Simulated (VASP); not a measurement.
Write the native input for VASP 6.6.1 that does the following.

| Item | Value |
| --- | --- |
| Task | single point |
| Functional | PBEsol |
| Potentials or basis | VASP PAW PBE potentials, release 64 (S, Au) |
| Cutoff | 520 eV |
| k mesh | 12 × 12 × 6 |
| Occupations | gaussian, width 0.1 eV |
| Spin | no spin polarisation |
| Dipole correction | no |
| Further INCAR settings | ALGO = Normal; EDIFF = 1e-07; NBANDS = 25 |

The structure of AuS lies in POSCAR:

```
AuS
1.0
    3.9106975092      0.0000000000      0.0000000000
   -1.9553487546      3.3867633894      0.0000000000
    0.0000000000      0.0000000000      7.1884019025
S Au
2 2
Direct
    0.3333333300      0.6666666700      0.3602849956
    0.6666666700      0.3333333300      0.8602849956
    0.3333333300      0.6666666700      0.0147140044
    0.6666666700      0.3333333300      0.5147140044
```

The cell comes from a database or a generator and needn't be the stable form of this composition.

The cell isn't the ideal one: strained and moved within the space group.

One way to write it, as run:

INCAR

```
SYSTEM = AuS
ALGO = Normal
EDIFF = 1E-7
ENCUT = 520
GGA = PS
ISIF = 2
ISMEAR = 0
LASPH = .TRUE.
LCHARG = .FALSE.
LREAL = .FALSE.
LWAVE = .FALSE.
NBANDS = 25
NELM = 60
PREC = Accurate
SIGMA = 0.1
```

KPOINTS

```
k-points
0
G
  12 12 6
  0 0 0
```

Potentials or basis: VASP PAW PBE potentials, release 64 (S, Au).

The run is started by

```bash
$ cat potpaw_PBE.64/S/POTCAR potpaw_PBE.64/Au/POTCAR > POTCAR
$ mpirun -np 1 vasp_std > vasp.out
```

It gave:

```json
{
 "Pressure": "-8.1 GPa",
 "Largest force": "0.061 eV/Å",
 "Band gap on the k mesh": "none (metal or under the smearing width)"
}
```

Caveat: the PAW data sets were made with another functional, which shifts forces and pressure a little.

It took 110 s on 1 thread of Intel(R) Xeon(R) 6975P-C (Granite Rapids), with other jobs on the host, peak memory 0.29 GiB.
